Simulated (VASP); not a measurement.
# AlSi63H (a cell with a defect) in VASP: further runs

The runs below take AlSi63H (a cell with a defect) through single point, with HSE06.

Everything below comes from runs of VASP 6.6.1. Logs are shortened: lines on timing, memory, paths and dates and some standing lists are left out, and cuts for length are marked.

### Step 1. The cell of the first run

The cell holds a defect, 65 atoms: a = 10.940 Å, b = 10.940 Å, c = 10.940 Å, α = 90.00°, β = 90.00°, γ = 90.00°.

### Step 2. Single point, HSE06

File POSCAR:

```
AlSi63H
1.0
   10.9395664800      0.0000000000      0.0000000000
    0.0000000000     10.9395664800      0.0000000000
    0.0000000000      0.0000000000     10.9395664800
Si Al H
63 1 1
Direct
   -0.0028309880     -0.0039757010      0.2486824260
   -0.0031738630      0.2484970750     -0.0042372410
    0.2510668960      0.0010280760      0.0010467780
    0.2301991780      0.2338600020      0.2336604560
    0.1192564610      0.1183137360      0.3757176530
    0.1188839640      0.3754565620      0.1179242570
    0.3794275750      0.1244835910      0.1244441560
    0.0009657670     -0.0006037540      0.7496651690
    0.0005129460      0.2504913760      0.4998020940
    0.2507497350     -0.0013242740      0.4997509030
    0.2508198920      0.2497727990      0.7493567120
    0.1259964240      0.1246306620      0.8742912830
    0.1255129830      0.3756734180      0.6255439850
    0.3755730980      0.1225519810      0.6263594710
    0.3756703520      0.3748724040      0.8740246930
    0.0004988380      0.4996484280      0.2503695770
    0.0010048530      0.7497009910     -0.0005070190
    0.2507038580      0.4996200910     -0.0012488210
    0.2508302250      0.7492711490      0.2498363330
    0.1255137800      0.6253578380      0.3756289250
    0.1260597700      0.8743175580      0.1247424540
    0.3755783980      0.6261530350      0.1227353330
    0.3756774040      0.8740029900      0.3748933780
   -0.0000215980      0.4992123910      0.7493512860
   -0.0000392670      0.7491889090      0.4991747380
    0.2473338180      0.5079933010      0.5080695460
    0.2504573660      0.7532111660      0.7532116650
    0.1252799030      0.6246492250      0.8742362430
    0.1252075270      0.8741098060      0.6246111170
    0.3751262340      0.6297014400      0.6296952720
    0.3757286690      0.8767864800      0.8768604750
    0.5018691110     -0.0010236040      0.2514892090
    0.5019080890      0.2515556650     -0.0009715670
    0.7497567420     -0.0007426980     -0.0006630920
    0.7506321060      0.2496053930      0.2496600960
    0.6288737710      0.1222521210      0.3757380640
    0.6288639470      0.3757727860      0.1224005520
    0.8744128120      0.1240922720      0.1241905510
    0.8752490920      0.3745716760      0.3745955460
    0.5001136690     -0.0014023560      0.7504495100
    0.5070519740      0.2412011010      0.5056164610
    0.7527494110     -0.0013433460      0.5004381120
    0.7511788170      0.2501918900      0.7507253810
    0.6253142260      0.1245095890      0.8743061310
    0.6270241600      0.3730979120      0.6261624830
    0.8761953890      0.1252992550      0.6255442810
    0.8749436920      0.3754712220      0.8733052680
    0.5072445180      0.5056847360      0.2415453650
    0.5000342990      0.7502619510     -0.0013626270
    0.7527028210      0.5004100800     -0.0012998470
    0.7513532450      0.7508816070      0.2501895510
    0.6272702200      0.6263489260      0.3731895550
    0.6252590550      0.8741878150      0.1244711180
    0.8762003230      0.6255377370      0.1252964910
    0.8751550220      0.8734187150      0.3754775080
    0.5008860980      0.4998610420      0.7494800320
    0.5009374810      0.7495163750      0.4999063580
    0.7497919270      0.4992426460      0.4992913640
    0.7506022460      0.7494889240      0.7495273530
    0.6258630210      0.6245826390      0.8746677800
    0.6258866290      0.8746842890      0.6246625950
    0.8750763310      0.6241713910      0.6242492580
    0.8755743070      0.8745701100      0.8746119670
    0.3984079590      0.3950298020      0.3951777630
    0.2801570860      0.3322283240      0.3293685940
```

File INCAR.step1:

```
ALGO = Normal ; EDIFF = 1E-5
ENCUT = 520 ; GGA = PE
ISIF = 2 ; ISMEAR = -1
LASPH = T ; LREAL = Auto
LUSENCCL = F ; LWAVE = T
NBANDS = 166 ; NELM = 80
PREC = Accurate ; SIGMA = 0.01
```

File INCAR.step2:

```
ALGO = Normal ; EDIFF = 1E-6
ENCUT = 520 ; GGA = PE
HFSCREEN = 0.2079 ; ISIF = 2
ISMEAR = -1 ; ISTART = 1
LASPH = T ; LCHARG = T
LELF = T ; LHFCALC = T
LREAL = Auto ; LUSENCCL = F
LVHAR = T ; LWAVE = F
NBANDS = 166 ; NELM = 80
PREC = Accurate ; PRECFOCK = Fast
SIGMA = 0.01
```

File KPOINTS:

```
k-points
0
Gamma
  1 1 1
```

Potentials or basis: VASP PAW PBE potentials, release 64 (Si, Al, H).

Started as:

```sh
$ cat potpaw_PBE.64/Si/POTCAR potpaw_PBE.64/Al/POTCAR potpaw_PBE.64/H/POTCAR > POTCAR
$ cp INCAR.step1 INCAR
$ mpirun -np 1 vasp_gam > vasp.out
$ cp INCAR.step2 INCAR
$ mpirun -np 1 vasp_gam > vasp.out
```

OUTCAR:

```text
EDIFF = 1E-6
   ENCUT = 520
   GGA = PE
   HFSCREEN = 0.2079
   ISIF = 2
   ISMEAR = -1
   ISTART = 1
   LASPH = T
   LHFCALC = T
   LREAL = Auto
   NELM = 80
   PREC = Accurate
   PRECFOCK = Fast

 ion  position               nearest neighbor table
   1  0.997  0.996  0.249-  55 2.35   5 2.35  21 2.37  38 2.37
   2  0.997  0.248  0.996-   6 2.34  47 2.35  12 2.37  38 2.37
   3  0.251  0.001  0.001-  31 2.36   7 2.37  21 2.37  12 2.37
   4  0.230  0.234  0.234-  65 1.60   6 2.34   5 2.34   7 2.35  64 3.10
   5  0.119  0.118  0.376-   4 2.34   1 2.35   9 2.37  10 2.37
   6  0.119  0.375  0.118-   4 2.34   2 2.34  16 2.37  18 2.37
   7  0.379  0.124  0.124-   4 2.35  33 2.37  32 2.37   3 2.37
   8  0.001  0.999  0.750-  29 2.37  46 2.37  12 2.37  63 2.37
   9  0.001  0.250  0.500-  39 2.37  46 2.37   5 2.37  13 2.37
  10  0.251  0.999  0.500-  23 2.37  29 2.37  14 2.37   5 2.37
[... 51 lines left out ...]
  62  0.875  0.624  0.624-  24 2.37  25 2.37  59 2.37  58 2.37
  63  0.876  0.875  0.875-  59 2.37   8 2.37  17 2.37  34 2.37
  64  0.398  0.395  0.395-  65 1.63  41 2.39  48 2.39  26 2.40   4 3.10
  65  0.280  0.332  0.329-   4 1.60  64 1.63

  LATTYP: Found a simple cubic cell.
 ALAT       =    10.9395664800

  Lattice vectors:

 A1 = (  10.9395664800,   0.0000000000,   0.0000000000)
 A2 = (   0.0000000000,  10.9395664800,   0.0000000000)
 A3 = (   0.0000000000,   0.0000000000,  10.9395664800)

Analysis of symmetry for initial positions (statically):
=====================================================================
 Subroutine PRICEL returns:
 Original cell was already a primitive cell.

 Routine SETGRP: Setting up the symmetry group for a
 simple cubic supercell.

 Subroutine GETGRP returns: Found  1 space group operations
 (whereof  1 operations were pure point group operations)
 out of a pool of 48 trial point group operations.

The static configuration has the point symmetry C_1 .

Analysis of symmetry for dynamics (positions and initial velocities):
=====================================================================
 Subroutine PRICEL returns:
 Original cell was already a primitive cell.

 Routine SETGRP: Setting up the symmetry group for a
 simple cubic supercell.

 Subroutine GETGRP returns: Found  1 space group operations
 (whereof  1 operations were pure point group operations)
 out of a pool of 48 trial point group operations.

The dynamic configuration has the point symmetry C_1 .

 Subroutine INISYM returns: Found  1 space group operations
 (whereof  1 operations are pure point group operations),
 and found     1 'primitive' translations

----------------------------------------------------------------------------------------

                                     Primitive cell

  volume of cell :    1309.1829

  direct lattice vectors                    reciprocal lattice vectors
    10.939566480  0.000000000  0.000000000     0.091411301  0.000000000  0.000000000
     0.000000000 10.939566480  0.000000000     0.000000000  0.091411301  0.000000000
     0.000000000  0.000000000 10.939566480     0.000000000  0.000000000  0.091411301

  length of vectors
    10.939566480 10.939566480 10.939566480     0.091411301  0.091411301  0.091411301

  position of ions in fractional coordinates (direct lattice)
     0.997169012  0.996024299  0.248682426
     0.996826137  0.248497075  0.995762759
     0.251066896  0.001028076  0.001046778
     0.230199178  0.233860002  0.233660456
     0.119256461  0.118313736  0.375717653
     0.118883964  0.375456562  0.117924257
[... 57 lines left out ...]
     0.398407959  0.395029802  0.395177763
     0.280157086  0.332228324  0.329368594

  ion indices of the primitive-cell ions
   primitive index   ion index
                 1           1
                 2           2
                 3           3
                 4           4
                 5           5
                 6           6
[... 57 lines left out ...]
                64          64
                65          65

----------------------------------------------------------------------------------------

 KPOINTS: k-points

Automatic generation of k-mesh.
 Grid dimensions read from file:
 generate k-points for:    1    1    1

 Generating k-lattice:

  Cartesian coordinates                     Fractional coordinates (reciprocal lattice)
     0.091411301  0.000000000  0.000000000     1.000000000  0.000000000  0.000000000
     0.000000000  0.091411301  0.000000000     0.000000000  1.000000000  0.000000000
     0.000000000  0.000000000  0.091411301     0.000000000  0.000000000  1.000000000

  Length of vectors
     0.091411301  0.091411301  0.091411301

  Shift w.r.t. Gamma in fractional coordinates (k-lattice)
     0.000000000  0.000000000  0.000000000

 Subroutine IBZKPT returns following result:
 ===========================================

 Found      1 irreducible k-points:

 Following reciprocal coordinates:
            Coordinates               Weight
  0.000000  0.000000  0.000000      1.000000
   k-points           NKPTS =      1   k-points in BZ     NKDIM =      1   number of bands    NBANDS=    166
   number of dos      NEDOS =    301   number of ions     NIONS =     65
   total plane-waves  NPLWV = 592704
   dimension x,y,z NGX =    84 NGY =   84 NGZ =   84
   dimension x,y,z NGXF=   168 NGYF=  168 NGZF=  168
   ions per type =              63   1   1
   NGX,Y,Z   is equivalent  to a cutoff of  12.77, 12.77, 12.77 a.u.
   NGXF,Y,Z  is equivalent  to a cutoff of  25.53, 25.53, 25.53 a.u.
 SYSTEM =  unknown system
   PREC   = accura    normal or accurate (medium, high low for compatibility)
   ISTART =      1    job   : 0-new  1-cont  2-samecut
   ICHARG =      0    charge: 1-file 2-atom 10-const
   ISPIN  =      1    spin polarized calculation?
   LNONCOLLINEAR =      F non collinear calculations
   LSORBIT =      F    spin-orbit coupling
   LASPH  =      T    aspherical Exc in radial PAW
   ENCUT  =  520.0 eV  38.22 Ry    6.18 a.u.  20.34 20.34 20.34*2*pi/ulx,y,z
   NELM   =     80;   NELMIN=  2; NELMDL=  0     # of ELM steps
   EDIFF  = 0.1E-05   stopping-criterion for ELM
   LREAL  =      T    real-space projection
   EDIFFG = 0.1E-04   stopping-criterion for IOM
   NSW    =      0    number of steps for IOM
   IBRION =     -1    ionic relax: 0-MD 1-quasi-New 2-CG
   NFREE  =      0    steps in history (QN), initial steepest desc. (CG)
   ISIF   =      2    stress and relaxation
   ISYM   =      3    0-nonsym 1-usesym 2-fastsym
   POTIM  = 0.5000    time-step for ionic-motion
   TEBEG  =    0.0;   TEEND  =   0.0 temperature during run
   PSTRESS=    0.0 pullay stress
   NELECT =     256.0000    total number of electrons
   NUPDOWN=      -1.0000    fix difference up-down
   EMIN   =  10.00;   EMAX   =-10.00  energy-range for DOS
   EFERMI =   0.00;   METHOD = LEGACY
   ISMEAR =    -1;   SIGMA  =   0.01  broadening in eV -4-tet -1-fermi 0-gaus
   EFERMI_NEDOS =   21; number of points for ismear=-14 and -15
   IALGO  =     38    algorithm
   IMIX   =      1    mixing-type and parameters
     AMIX     =   0.40;   BMIX     =  1.00
     AMIX_MAG =   1.60;   BMIX_MAG =  1.00
  volume/ion in A,a.u.               =      20.14       135.92
  Fermi-wavevector in a.u.,A,eV,Ry     =   0.950214  1.795644 12.284788  0.902906
  Thomas-Fermi vector in A             =   2.078570
   LORBIT       =      0    0 simple, 1 ext, 2 COOP (PROOUT), +10 PAW based schemes
   GGA     = PE    functional components
   LHFCALC =     T    Hartree Fock is set to
   PRECFOCK=fast      Normal, Fast or Accurate (Low or Medium for compatibility)
   ENCUT4O =  -1.0   cutoff for four orbital integrals eV
   NKREDX  =     1    reduce k-point grid by
   NKREDY  =     1    reduce k-point grid by
   NKREDZ  =     1    reduce k-point grid by
   AEXX    =    0.2500 exact exchange contribution
   HFSCREEN=    0.2079 screening length (either q_TF or 0.3 A-1)
   HFSCREENC=   0.2079 screening length for correlation (either q_TF or 0.3 A-1)
   ENCUTFOCK=  -1.0 apply spherical cutoff to Coloumb kernel
   IVDW    =     0    specifies the selected vdW correction
   LEPSILON=     F    determine dielectric tensor
   LRPA    =     F    only Hartree local field effects (RPA)
 non-spin polarized calculation
  energy-cutoff  :      520.00
  volume of cell :     1309.18
 maximum number of plane-waves:     17637
 NGX is ok and might be reduce to    84
  NGX = 42; NGY = 42; NGZ = 42

 number of electron     255.9999979 magnetization

 Free energy of the ion-electron system (eV)
  ---------------------------------------------------
  ext. energy  EPLUGINS =         0.00000000
  ---------------------------------------------------
  free energy    TOTEN  =      -396.47837010 eV

  energy without entropy =     -396.47837010  energy(sigma->0) =     -396.47837010

 E-fermi :   5.5587     XC(G=0):  -7.7645

 val. band max:        5.3151944191   @ k =   0.0000   0.0000   0.0000
 cond. band min:       6.5548857990   @ k =   0.0000   0.0000   0.0000
 fundamental gap:      1.2396913800
 Fermi energy:         5.5586847480

 k-point     1 :       0.0000    0.0000    0.0000
  band No.  band energies     occupation
      1      -7.8529      2.00000
      2      -6.7846      2.00000
      3      -6.7034      2.00000
      4      -6.6972      2.00000
      5      -6.6635      2.00000
      6      -6.6610      2.00000
[... 132 lines left out ...]
    139       7.1400      0.00000
    140       7.1509      0.00000
 [bands above 140 left out]

------------------------ aborting loop because EDIFF is reached ----------------------------------------

  FORCE on cell =-STRESS in cart. coord.  units (eV):
  Direction    XX          YY          ZZ          XY          YZ          ZX
  --------------------------------------------------------------------------------------
  -------------------------------------------------------------------------------------
  Total       -1.4758412     -3.0205528     -2.9084737      0.5664707     -0.5854417      0.6167601
  in kB       -1.8061337     -3.6965508     -3.5593884      0.6932465     -0.7164633      0.7547907
  external PRESSURE =      -3.0206910 kB  Pullay stress =       0.0000000 kB

 VOLUME and BASIS-vectors are now :
 -----------------------------------------------------------------------------
  energy-cutoff  :      520.00
  volume of cell :     1309.18
      direct lattice vectors                 reciprocal lattice vectors
    10.939566480  0.000000000  0.000000000     0.091411301  0.000000000  0.000000000
     0.000000000 10.939566480  0.000000000     0.000000000  0.091411301  0.000000000
     0.000000000  0.000000000 10.939566480     0.000000000  0.000000000  0.091411301

 POSITION                                       TOTAL-FORCE (eV/Angst)
 -----------------------------------------------------------------------------------
     10.90860     10.89607      2.72048         0.002764      0.003483     -0.022806
     10.90485      2.71845     10.89321         0.004336     -0.022795      0.001780
      2.74656      0.01125      0.01145        -0.011319     -0.000113      0.001095
      2.51828      2.55833      2.55614         0.352928      0.628896      0.611965
      1.30461      1.29430      4.11019         0.028937      0.031550      0.024846
      1.30054      4.10733      1.29004         0.030730      0.026264      0.033761
[... 57 lines left out ...]
      4.35841      4.32145      4.32307         0.386388      0.170467      0.179423
      3.06480      3.63443      3.60315        -0.869971     -0.927922     -0.915567
 -----------------------------------------------------------------------------------
    total drift:                                0.014365     -0.013294     -0.004355

  FREE ENERGIE OF THE ION-ELECTRON SYSTEM (eV)
  ---------------------------------------------------
  free  energy   TOTEN  =      -396.4783701021 eV

  energy  without entropy=     -396.4783701021  energy(sigma->0) =     -396.47837010
```

Run time: 5.3 min. Hardware: 1 × NVIDIA H100 80GB with 1 thread of AMD EPYC 7R13 (Zen 3), shared host; peak memory 1.7 GiB.

Results:

```
Free energy            : -396.4784 eV
Pressure               : -0.3 GPa
Largest force          : 1.567 eV/Å
Band gap on the k mesh : 1.24 eV
```

Forces in eV/Å, atoms in the order of the input:
```
Si   0.003  0.003 -0.023
Si   0.004 -0.023  0.002
Si  -0.011  0.000  0.001
Si   0.353  0.629  0.612
Si   0.029  0.032  0.025
Si   0.031  0.026  0.034
Si   0.002 -0.001 -0.001
Si   0.001  0.001 -0.004
Si  -0.002  0.001  0.001
Si   0.002 -0.003  0.003
Si  -0.002 -0.001 -0.001
Si   0.002  0.002 -0.001
Si   0.008  0.006 -0.004
Si   0.006  0.005 -0.003
Si   0.001  0.000 -0.001
Si  -0.003  0.003  0.002
Si   0.001 -0.003  0.000
Si   0.001  0.003 -0.003
Si  -0.002 -0.001 -0.002
Si   0.008 -0.002  0.007
Si   0.002  0.000  0.001
Si   0.007 -0.003  0.005
Si   0.001 -0.001  0.000
Si  -0.001 -0.001 -0.002
Si   0.000 -0.003 -0.002
Si   0.017  0.039  0.040
Si   0.013  0.003  0.003
Si  -0.001  0.001 -0.005
Si   0.000 -0.003  0.001
Si  -0.030  0.003  0.004
Si   0.001  0.002  0.001
Si   0.002  0.001  0.002
Si   0.000  0.002  0.002
Si  -0.003  0.000  0.000
Si  -0.003  0.001  0.000
Si  -0.004  0.005  0.007
Si  -0.003  0.008  0.004
Si  -0.003  0.002  0.002
Si   0.003 -0.004 -0.003
Si  -0.002 -0.001  0.000
Si   0.022  0.021  0.024
Si  -0.002  0.000 -0.004
Si   0.006  0.011  0.004
Si   0.003 -0.003 -0.005
Si   0.005 -0.026  0.006
Si  -0.005 -0.004  0.002
Si   0.003  0.006  0.001
Si   0.023  0.023  0.021
Si  -0.003 -0.002 -0.001
Si  -0.003 -0.004  0.000
Si   0.004  0.002  0.010
Si   0.004  0.006 -0.027
Si   0.001 -0.003 -0.001
Si  -0.004  0.002 -0.003
Si   0.003  0.005  0.007
Si   0.001  0.003 -0.003
Si   0.001 -0.002  0.002
Si  -0.003  0.003  0.003
Si  -0.002  0.000  0.000
Si   0.001 -0.001 -0.001
Si   0.002 -0.002 -0.001
Si  -0.001 -0.001 -0.001
Si   0.001 -0.002 -0.002
Al   0.386  0.170  0.179
H   -0.870 -0.928 -0.916
```

Caveat: the k points lie up to 0.57 Å⁻¹ apart; the PAW data sets were made with another functional, which shifts forces and pressure a little.

[end of part 1 of 2]
